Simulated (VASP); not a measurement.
# HfPt in VASP: reference runs

Aim: a first look at HfPt with PBE, on the cell as given.

All numbers are computed with VASP 6.6.1; they aren't measurements. Logs are shortened: lines on timing, memory, paths and dates and some standing lists are left out, and cuts for length are marked.

### 1 The cell of the first run

The cell holds a slab with vacuum, 12 atoms: a = 3.370 Å, b = 5.428 Å, c = 25.658 Å, α = 90.00°, β = 90.00°, γ = 108.08°.

### 2 Single point, PBE (the (0 0 1) slab of HfPt, cut from the database cell, not relaxed)

The input, INCAR:

```
SYSTEM = HfPt
PREC = Accurate
ENCUT = 520
EDIFF = 1E-7
ISMEAR = -1
SIGMA = 0.05
LREAL = .FALSE.
LASPH = .TRUE.
NELM = 100
ALGO = Normal
ISIF = 2
LWAVE = .FALSE.
LCHARG = .TRUE.
LDIPOL = .TRUE.
IDIPOL = 3
DIPOL = 0.5 0.5 0.500
GGA = PE
LELF = .TRUE.
LVHAR = .TRUE.
LVACPOTAV = .TRUE.
NBANDS = 72
```

The input, KPOINTS:

```
Automatic mesh
0
G
  8 8 1
  0 0 0
```

The input, POSCAR:

```
HfPt
1.0
    3.3697090200      0.0000000000      0.0000000000
   -1.6848545100      5.1601461600      0.0000000000
    0.0000000000      0.0000000000     25.6578430000
Hf Pt
6 6
Direct
    0.8576937700      0.7153875400      0.2923082817
    0.1423062300      0.2846124600      0.3753849690
    0.8576937700      0.7153875400      0.4584616563
    0.1423062300      0.2846124600      0.5415383437
    0.8576937700      0.7153875400      0.6246150310
    0.1423062300      0.2846124600      0.7076917183
    0.5931165800      0.1862331600      0.2923082817
    0.4068834200      0.8137668400      0.3753849690
    0.5931165800      0.1862331600      0.4584616563
    0.4068834200      0.8137668400      0.5415383437
    0.5931165800      0.1862331600      0.6246150310
    0.4068834200      0.8137668400      0.7076917183
```

Potentials or basis: VASP PAW PBE potentials, release 64 (Hf_pv, Pt).

Launch:

```console
cat potpaw_PBE.64/Hf_pv/POTCAR potpaw_PBE.64/Pt/POTCAR > POTCAR
mpirun -np 1 vasp_std > vasp.out
```

OUTCAR:

```text
SYSTEM = HfPt
   PREC = Accurate
   ENCUT = 520
   EDIFF = 1E-7
   ISMEAR = -1
   LREAL = .FALSE.
   LASPH = .TRUE.
   NELM = 100
   ISIF = 2
   GGA = PE

 ion  position               nearest neighbor table
   1  0.858  0.715  0.292-   7 2.73   8 2.76   8 2.76   7 2.96   7 2.96   2 3.51   2 3.51   2 3.63

   2  0.142  0.285  0.375-   8 2.73   7 2.76   9 2.76   7 2.76   9 2.76   8 2.96   8 2.96   3 3.51
                             1 3.51   1 3.51   3 3.51   3 3.63   1 3.63
   3  0.858  0.715  0.458-   9 2.73   8 2.76   8 2.76  10 2.76  10 2.76   9 2.96   9 2.96   2 3.51
                             2 3.51   4 3.51   4 3.51   2 3.63   4 3.63
   4  0.142  0.285  0.542-  10 2.73  11 2.76  11 2.76   9 2.76   9 2.76  10 2.96  10 2.96   5 3.51
                             5 3.51   3 3.51   3 3.51   5 3.63   3 3.63
   5  0.858  0.715  0.625-  11 2.73  12 2.76  10 2.76  12 2.76  10 2.76  11 2.96  11 2.96   4 3.51
                             6 3.51   4 3.51   6 3.51   4 3.63   6 3.63
   6  0.142  0.285  0.708-  12 2.73  11 2.76  11 2.76  12 2.96  12 2.96   5 3.51   5 3.51   5 3.63

   7  0.593  0.186  0.292-   1 2.73   2 2.76   2 2.76   8 2.87   1 2.96   1 2.96
   8  0.407  0.814  0.375-   2 2.73   3 2.76   1 2.76   1 2.76   3 2.76   9 2.87   7 2.87   2 2.96
                             2 2.96
   9  0.593  0.186  0.458-   3 2.73   2 2.76   2 2.76   4 2.76   4 2.76   8 2.87  10 2.87   3 2.96
                             3 2.96
  10  0.407  0.814  0.542-   4 2.73   5 2.76   5 2.76   3 2.76   3 2.76  11 2.87   9 2.87   4 2.96
                             4 2.96
  11  0.593  0.186  0.625-   5 2.73   4 2.76   6 2.76   6 2.76   4 2.76  10 2.87  12 2.87   5 2.96
                             5 2.96
  12  0.407  0.814  0.708-   6 2.73   5 2.76   5 2.76  11 2.87   6 2.96   6 2.96

  LATTYP: Found a base centered orthorhombic cell.
 ALAT       =     3.3697090200
 B/A-ratio  =     3.0626657254
 C/A-ratio  =     7.6142607114

  Lattice vectors:

 A1 = (   1.6848545100,  -5.1601461600,   0.0000000000)
 A2 = (   1.6848545100,   5.1601461600,   0.0000000000)
 A3 = (   0.0000000000,   0.0000000000,  25.6578430000)

Analysis of symmetry for initial positions (statically):
=====================================================================
 Subroutine PRICEL returns:
 Original cell was already a primitive cell.

 Routine SETGRP: Setting up the symmetry group for a
 base centered orthorhombic supercell.

 Subroutine GETGRP returns: Found  4 space group operations
 (whereof  4 operations were pure point group operations)
 out of a pool of  8 trial point group operations.

The static configuration has the point symmetry C_2h.

Analysis of symmetry for dynamics (positions and initial velocities):
[... 148 lines left out ...]
  volume/ion in A,a.u.               =      37.18       250.89
  Fermi-wavevector in a.u.,A,eV,Ry     =   1.056762  1.996990 15.194242  1.116745
  Thomas-Fermi vector in A             =   2.192009
   LORBIT       =      0    0 simple, 1 ext, 2 COOP (PROOUT), +10 PAW based schemes
   GGA     = PE    functional components
   LHFCALC =     F    Hartree Fock is set to
   AEXX    =    0.0000 exact exchange contribution
   IVDW    =     0    specifies the selected vdW correction
   LEPSILON=     F    determine dielectric tensor
   LRPA    =     F    only Hartree local field effects (RPA)
 non-spin polarized calculation
  energy-cutoff  :      520.00
  volume of cell :      446.14
 maximum number of plane-waves:     12057
 NGX is ok and might be reduce to    28
   NGX = 13   NGY = 21   NGZ = 95

 dipolmoment           0.000000      0.000000      0.000000 electrons x Angstroem

 number of electron     119.9999998 magnetization

 dipolmoment           0.000000      0.000000     -0.000000 electrons x Angstroem

 Free energy of the ion-electron system (eV)
  ---------------------------------------------------
  ext. energy  EPLUGINS =         0.00000000
  ---------------------------------------------------
  free energy    TOTEN  =      -105.43287064 eV

  energy without entropy =     -105.36093271  energy(sigma->0) =     -105.39690168

 E-fermi :   1.9122     XC(G=0):  -6.8874

 val. band max:        1.9015733998   @ k =   0.2500   0.0000   0.0000
 cond. band min:       1.9157646242   @ k =   0.3750   0.1250   0.0000
 fundamental gap:      0.0141912244
 Fermi energy:         1.9121780480

 k-point     1 :       0.0000    0.0000    0.0000
  band No.  band energies     occupation
      1     -29.8202      2.00000
      2     -29.8202      2.00000
      3     -29.5977      2.00000
      4     -29.5977      2.00000
      5     -29.5209      2.00000
      6     -29.5209      2.00000
[... 1564 lines left out ...]
     71       4.0922      0.00000
     72       4.2333      0.00000

------------------------ aborting loop because EDIFF is reached ----------------------------------------

  FORCE on cell =-STRESS in cart. coord.  units (eV):
  Direction    XX          YY          ZZ          XY          YZ          ZX
  --------------------------------------------------------------------------------------
  -------------------------------------------------------------------------------------
  Total       -1.1609873     -7.1884922     -1.1443856      0.0000000     -1.5463547      0.0000000
  in kB       -4.1693034    -25.8151018     -4.1096838      0.0000000     -5.5532233      0.0000000
  external PRESSURE =     -11.3646963 kB  Pullay stress =       0.0000000 kB

 VOLUME and BASIS-vectors are now :
 -----------------------------------------------------------------------------
  energy-cutoff  :      520.00
  volume of cell :      446.14
      direct lattice vectors                 reciprocal lattice vectors
     3.369709020  0.000000000  0.000000000     0.296761529  0.096896480  0.000000000
    -1.684854510  5.160146160  0.000000000     0.000000000  0.193792960  0.000000000
     0.000000000  0.000000000 25.657843000     0.000000000  0.000000000  0.038974438

 POSITION                                       TOTAL-FORCE (eV/Angst)
 -----------------------------------------------------------------------------------
      1.68485      3.69150      7.50000         0.000000      0.426192      0.643149
      0.00000      1.46864      9.63157        -0.000000     -0.003409     -0.817028
      1.68485      3.69150     11.76314         0.000000     -0.070214      0.027370
      0.00000      1.46864     13.89471         0.000000      0.070214     -0.027370
      1.68485      3.69150     16.02627         0.000000      0.003409      0.817028
      0.00000      1.46864     18.15784         0.000000     -0.426192     -0.643149
      1.68485      0.96099      7.50000         0.000000     -0.095039      0.235238
      0.00000      4.19916      9.63157         0.000000     -0.236061     -0.468198
      1.68485      0.96099     11.76314        -0.000000     -0.140875     -0.073418
      0.00000      4.19916     13.89471         0.000000      0.140875      0.073418
      1.68485      0.96099     16.02627         0.000000      0.236061      0.468198
      0.00000      4.19916     18.15784        -0.000000      0.095039     -0.235238
 -----------------------------------------------------------------------------------
    total drift:                                0.000000      0.000000      0.000000

  FREE ENERGIE OF THE ION-ELECTRON SYSTEM (eV)
  ---------------------------------------------------
  free  energy   TOTEN  =      -105.4328706417 eV

  energy  without entropy=     -105.3609327105  energy(sigma->0) =     -105.39690168

 vacuum level on the upper side and lower side of the slab         6.093         6.093
```

OSZICAR:

```text
N       E                     dE             d eps       ncg     rms          rms(c)
DAV:   1     0.740851143739E+03    0.74085E+03   -0.60696E+04  3512   0.147E+03
DAV:   2    -0.581064873841E+02   -0.79896E+03   -0.77047E+03  3432   0.359E+02
DAV:   3    -0.109937660619E+03   -0.51831E+02   -0.50325E+02  3872   0.673E+01
[... 26 lines left out ...]
DAV:  30    -0.105432869697E+03   -0.21662E-05   -0.52651E-08  2216   0.518E-04    0.177E-03
DAV:  31    -0.105432870285E+03   -0.58744E-06   -0.64409E-08  2128   0.104E-03    0.892E-04
DAV:  32    -0.105432870447E+03   -0.16193E-06   -0.26194E-08  2056   0.520E-04    0.704E-04
DAV:  33    -0.105432870581E+03   -0.13424E-06   -0.27502E-08  2080   0.542E-04    0.278E-04
DAV:  34    -0.105432870642E+03   -0.60798E-07   -0.16418E-08  2056   0.348E-04
   1 F= -.10543287E+03 E0= -.10539690E+03  d E =-.719379E-01
```

Wall time 55 min (1 thread of Intel Xeon Platinum 8375C at 2.90GHz (Ice Lake), shared host); peak memory 0.82 GiB.

What came out:

| Quantity | Value |
| --- | --- |
| Free energy | -105.4329 eV |
| Largest force | 0.817 eV/Å |
| Band gap on the k mesh | none (metal or under the smearing width) |
| Work function of the upper face | 4.18 eV |
| Work function of the lower face | 4.18 eV |

Forces in eV/Å, atoms in the order of the input:
```
Hf   0.000  0.426  0.643
Hf   0.000 -0.003 -0.817
Hf   0.000 -0.070  0.027
Hf   0.000  0.070 -0.027
Hf   0.000  0.003  0.817
Hf   0.000 -0.426 -0.643
Pt   0.000 -0.095  0.235
Pt   0.000 -0.236 -0.468
Pt   0.000 -0.141 -0.073
Pt   0.000  0.141  0.073
Pt   0.000  0.236  0.468
Pt   0.000  0.095 -0.235
```

Levels at points of the mesh, in eV from the Fermi level:
| k point | band 56 | band 57 | band 58 | band 59 | band 60 | band 61 | band 62 | band 63 | band 64 | band 65 |
| --- | --- | --- | --- | --- | --- | --- | --- | --- | --- | --- |
| (0.00, 0.00, 0.00) | -1.23 | -0.71 | -0.28 | -0.06 | 0.27 | 0.64 | 0.69 | 0.85 | 0.92 | 1.07 |
| (0.50, 0.00, 0.00) | -1.13 | -1.05 | -0.99 | -0.53 | -0.45 | -0.34 | -0.29 | -0.05 | 0.54 | 0.55 |
| (0.00, 0.50, 0.00) | -1.78 | -1.16 | -1.16 | -0.84 | -0.08 | 0.37 | 0.74 | 0.75 | 0.87 | 0.91 |
